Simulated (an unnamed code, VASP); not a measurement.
# FeO (Wuestite) in two plane-wave programs

Wanted: the spread between two codes on one cell, functional and k mesh. The cell comes out of the VASP series on this material, whose earlier steps may have relaxed, scaled or displaced it; both programs get it as it stands.

Program: the unnamed code. Level of theory: plane waves, with VASP 6.6.1 beside it; single point at r2SCAN. Results are calculated unless marked as measured.

In doubt: warnings of the run leave room for a lower electronic state, so energies may not be the lowest and differences between runs may mislead; on Fe and Co compounds r2SCAN can change the orbital order between nearby geometries, unless the shell is half filled, which bears on forces and vibrations.

### 1. Set-up

The structure is cubic, space group Fm-3m (No. 225). Conventional cell: a = 4.326 Å, b = 4.326 Å, c = 4.326 Å, α = 90.00°, β = 90.00°, γ = 90.00°. Fe has 6 O at 2.16 Å nearest. Nearest to O lie 6 Fe at 2.16 Å. Farther neighbours and most contacts between anions are not listed.

### 2. VASP: single point, r2SCAN

A single point gives forces, pressure and levels at one fixed geometry, so differences don't come from the geometry; what else differs is listed under the comparison.

Lines of VASP's logs that name or quote its potential files are left out.

Input file INCAR:

```
SYSTEM = FeO
PREC = Accurate
ENCUT = 520
EDIFF = 1E-06
NELM = 100
ISMEAR = 0
SIGMA = 0.05
LREAL = .FALSE.
ALGO = Normal
METAGGA = R2SCAN
LASPH = .TRUE.
NBANDS = 22
ISPIN = 2
MAGMOM = 3 -3 0 0
LMAXMIX = 4
LORBIT = 11
LWAVE = .FALSE.
LCHARG = .FALSE.
KPAR = 4
ISIF = 2
```

Input file POSCAR:

```
FeO
1.0
    0.0000000000      2.1630000000      2.1630000000
    2.1630000000      0.0000000000      2.1630000000
    4.3260000000      4.3260000000      0.0000000000
Fe O
2 2
Direct
    0.0000000000      0.0000000000      0.0000000000
    0.0000000000      0.0000000000      0.5000000000
    0.5000000000      0.5000000000      0.2500000000
    0.5000000000      0.5000000000      0.7500000000
```

Input file KPOINTS:

```
Automatic mesh
0
Gamma
9 9 9
0 0 0
```

The projector-augmented-wave data sets are Fe and O (PBE family, release 64).

The run is started by

```bash
$ mpirun -np 4 vasp_std
```

Numbers of over 12 decimals in the logs are rounded to 6 here.

What it wrote:

```text
[banner, memory and clock lines left out]
running    4 mpi-ranks, on    1 nodes
 distrk:  each k-point on    1 cores,    4 groups
 distr:  one band on    1 cores,    1 groups

 POSCAR found type information on POSCAR FeO
 POSCAR found :  2 types and       4 ions
|                                                                             |
|               ----> ADVICE to this user running VASP <----                  |
|                                                                             |
|     You enforced a specific xc type in the INCAR file but a different       |
|     [... a line on the potential file left out ...]
|     I HOPE YOU KNOW WHAT YOU ARE DOING!                                     |
|                                                                             |

 LDA part: xc-table for (None), standard interpolation
 POSCAR, INCAR and KPOINTS ok, starting setup
 FFT: planning ... GRIDC
 FFT: planning ... GRID_SOFT
 FFT: planning ... GRID
 WAVECAR not read
 entering main loop
       N       E                     dE             d eps       ncg     rms          rms(c)
DAV:   1     0.233265440430E+03    0.23327E+03   -0.13934E+04  7568   0.158E+03
DAV:   2    -0.255919703166E+02   -0.25886E+03   -0.23992E+03  7664   0.358E+02
DAV:   3    -0.556386179461E+02   -0.30047E+02   -0.28461E+02  9214   0.141E+02
DAV:   4    -0.566426222053E+02   -0.10040E+01   -0.99883E+00  8202   0.281E+01
DAV:   5    -0.566637645665E+02   -0.21142E-01   -0.21130E-01  9098   0.382E+00    0.247E+01
DAV:   6    -0.472279376711E+02    0.94358E+01   -0.72313E+01  9974   0.114E+02    0.327E+01
DAV:   7    -0.453224639484E+02    0.19055E+01   -0.12777E+01  7898   0.690E+01    0.146E+01
DAV:   8    -0.454441971071E+02   -0.12173E+00   -0.13786E+00  9062   0.862E+00    0.910E+00
DAV:   9    -0.454309816940E+02    0.13215E-01   -0.54000E-01 11766   0.769E+00    0.145E+00
DAV:  10    -0.454596155389E+02   -0.28634E-01   -0.13111E-01 10702   0.533E+00    0.725E-01
DAV:  11    -0.454596760465E+02   -0.60508E-04   -0.35608E-02 11188   0.239E+00    0.265E-01
DAV:  12    -0.454607147359E+02   -0.10387E-02   -0.24834E-03  9972   0.638E-01    0.141E-01
DAV:  13    -0.454608745354E+02   -0.15980E-03   -0.31583E-04 10458   0.274E-01    0.106E-01
DAV:  14    -0.454610062828E+02   -0.13175E-03   -0.52865E-04 10880   0.152E-01    0.365E-02
DAV:  15    -0.454610119059E+02   -0.56231E-05   -0.22701E-05 10976   0.475E-02    0.154E-02
DAV:  16    -0.454610125086E+02   -0.60265E-06   -0.15256E-05  8568   0.380E-02    0.819E-03
DAV:  17    -0.454610124719E+02    0.36713E-07   -0.19351E-06  5802   0.316E-02
   1 F= -.45461012E+02 E0= -.45457054E+02  d E =-.791657E-02  mag=     0.0000
```

Parts of OUTCAR (step 2):

```text
ion  position               nearest neighbor table
   1  0.000  0.000  0.000-   4 2.16   3 2.16   4 2.16   3 2.16   4 2.16   3 2.16   2 3.06   2 3.06
                             2 3.06   2 3.06   2 3.06   2 3.06
   2  0.000  0.000  0.500-   3 2.16   3 2.16   4 2.16   3 2.16   4 2.16   4 2.16   1 3.06   1 3.06
                             1 3.06   1 3.06   1 3.06   1 3.06
   3  0.500  0.500  0.250-   1 2.16   1 2.16   2 2.16   1 2.16   2 2.16   2 2.16
   4  0.500  0.500  0.750-   2 2.16   1 2.16   2 2.16   1 2.16   2 2.16   1 2.16

  LATTYP: Found a trigonal (rhomboedric) cell.
 ALAT       =     5.2982463136
 COS(alpha) =     0.8333333333

 Subroutine GETGRP returns: Found 12 space group operations
 (whereof 12 operations were pure point group operations)

The static configuration has the point symmetry D_3d.

 Found     85 irreducible k-points:

   k-points           NKPTS =     85   k-points in BZ     NKDIM =     85   number of bands    NBANDS=     22

   dimension x,y,z NGX =    24 NGY =   24 NGZ =   48
   dimension x,y,z NGXF=    48 NGYF=   48 NGZF=   96

   ENCUT  =  520.0 eV  38.22 Ry    6.18 a.u.   5.69  5.69 11.38*2*pi/ulx,y,z

   NELECT =      28.0000    total number of electrons

 k-points in reciprocal lattice and weights: Automatic mesh
   0.00000000  0.00000000  0.00000000       0.001
   0.11111111  0.00000000  0.00000000       0.008
   0.22222222  0.00000000  0.00000000       0.008
   0.33333333  0.00000000  0.00000000       0.008
   0.44444444  0.00000000  0.00000000       0.008
   0.11111111  0.11111111  0.00000000       0.008
   0.22222222  0.11111111  0.00000000       0.016
   0.33333333  0.11111111  0.00000000       0.016
   0.44444444  0.11111111  0.00000000       0.016
[...]
0.00000000  0.00000000  0.44444444       0.003
   0.44444444  0.00000000  0.44444444       0.008

 average (electrostatic) potential at core
       1 -49.1611       2 -49.1611       3 -74.0311       4 -74.0311

 E-fermi :   6.3033

 spin component 1
 k-point     1 :       0.0000    0.0000    0.0000
  band No.  band energies     occupation
    ...
     11       2.2920      1.00000
     12       3.5548      1.00000
     13       3.5548      1.00000
     14       6.1289      1.00000
     15       6.1290      1.00000
     16       6.8652      0.00000
     17       7.0711      0.00000
     18       8.6755      0.00000
     19       8.6755      0.00000
     20      10.8284      0.00000
    ...

 k-point     2 :       0.1111    0.0000    0.0000
  band No.  band energies     occupation
    ...
     11       2.5948      1.00000
     12       3.8298      1.00000
     13       3.8344      1.00000
     14       6.0567      1.00000
     15       6.2324      0.97744
     16       7.0739      0.00000
     17       7.6767      0.00000
     18       8.4971      0.00000
     19       8.5690      0.00000
     20      11.6117      0.00000
    ...

 k-point     3 :       0.2222    0.0000    0.0000
  band No.  band energies     occupation
    ...
     10       2.6930      1.00000
     11       2.7427      1.00000
     12       4.1175      1.00000
     13       4.1210      1.00000
     14       5.9085      1.00000
     15       6.4916      0.00000
     16       7.1775      0.00000
     17       8.4313      0.00000
     18       8.4451      0.00000
     19       9.1954      0.00000
    ...

 k-point     4 :       0.3333    0.0000    0.0000
  band No.  band energies     occupation
    ...
     10       2.7579      1.00000
     11       2.8076      1.00000
     12       4.0620      1.00000
     13       4.1500      1.00000
     14       5.8389      1.00000
     15       6.7593      0.00000
     16       7.3703      0.00000
     17       8.5615      0.00000
     18       8.6548      0.00000
     19      10.4029      0.00000
    ...

 k-point     5 :       0.4444    0.0000    0.0000
  band No.  band energies     occupation
    ...
     10       2.7561      1.00000
     11       2.7815      1.00000
     12       3.9014      1.00000
     13       4.0684      1.00000
     14       5.8777      1.00000
     15       6.9215      0.00000
     16       7.5491      0.00000
     17       8.7650      0.00000
     18       8.8938      0.00000
     19      10.8207      0.00000
    ...

 k-point     6 :       0.1111    0.1111    0.0000
  band No.  band energies     occupation
    ...
     11       2.7198      1.00000
     12       3.5851      1.00000
     13       3.7929      1.00000
     14       6.1005      1.00000
     15       6.2067      0.99684
     16       7.0498      0.00000
     17       7.7139      0.00000
     18       8.6175      0.00000
     19       8.6824      0.00000
     20      11.5289      0.00000
    ...

  Total       -1.6803980     -1.6803980     -1.6803980      0.7086486     -0.7086486     -0.7086486
  in kB      -66.5109548    -66.5109548    -66.5109548     28.0486494    -28.0486494    -28.0486494
  external PRESSURE =     -66.5109548 kB  Pullay stress =       0.0000000 kB

  energy-cutoff  :      520.00
  volume of cell :       40.48
      direct lattice vectors                 reciprocal lattice vectors
     0.000000000  2.163000000  2.163000000    -0.231160425  0.231160425  0.231160425
     2.163000000  0.000000000  2.163000000     0.231160425 -0.231160425  0.231160425
     4.326000000  4.326000000  0.000000000     0.115580213  0.115580213 -0.115580213

 POSITION                                       TOTAL-FORCE (eV/Angst)
 -----------------------------------------------------------------------------------
      0.00000      0.00000      0.00000        -0.000000     -0.000000      0.000000
      2.16300      2.16300      0.00000        -0.000000     -0.000000     -0.000000
      2.16300      2.16300      2.16300        -0.000000     -0.000000     -0.000000
      4.32600      4.32600      2.16300         0.000000      0.000000      0.000000
 -----------------------------------------------------------------------------------
    total drift:                               -0.000000     -0.000000     -0.000000

  FREE ENERGIE OF THE ION-ELECTRON SYSTEM (eV)
  ---------------------------------------------------
  free  energy   TOTEN  =       -45.4610124719 eV

  energy  without entropy=      -45.4530959029  energy(sigma->0) =      -45.45705419

 total charge
# of ion       s       p       d       tot
------------------------------------------
    1        0.274   0.349   6.085   6.708
    2        0.274   0.349   6.085   6.708
    3        1.561   3.466   0.000   5.026
    4        1.561   3.466   0.000   5.026
--------------------------------------------------
tot          3.669   7.630  12.171  23.470

 magnetization (x)
# of ion       s       p       d       tot
------------------------------------------
    1        0.010   0.004   3.560   3.575
    2       -0.010  -0.004  -3.560  -3.575
    3        0.000   0.000   0.000   0.000
    4        0.000   0.000   0.000   0.000
--------------------------------------------------
tot          0.000   0.000   0.000   0.000

[... 1 further part left out ...]
```

The magnetic state follows from one typed start and may not be the lowest. The PAW data sets were made with PBE, which is usual practice but a small mismatch for other functionals. At this level the cell is under a tension of 6.7 GPa, so at these settings it is away from equilibrium. Oxides and halides of Fe are often magnetic insulators, and a metal at this level, without U or exact exchange, may be an artefact.

[end of part 1 of 3]

[Lines on the potential files, build, host, timing and source positions are cut from VASP's logs without a mark.]

[Logs are printed without paths, hosts, clocks, repeated set-up lines and the standing remarks that a program may print on its own settings, such as how far it seeks lower states.]

[Hosts, paths, dates, database ids (printed as entryN), source tags and the programs' standing remarks are cut or masked in the printed files.]
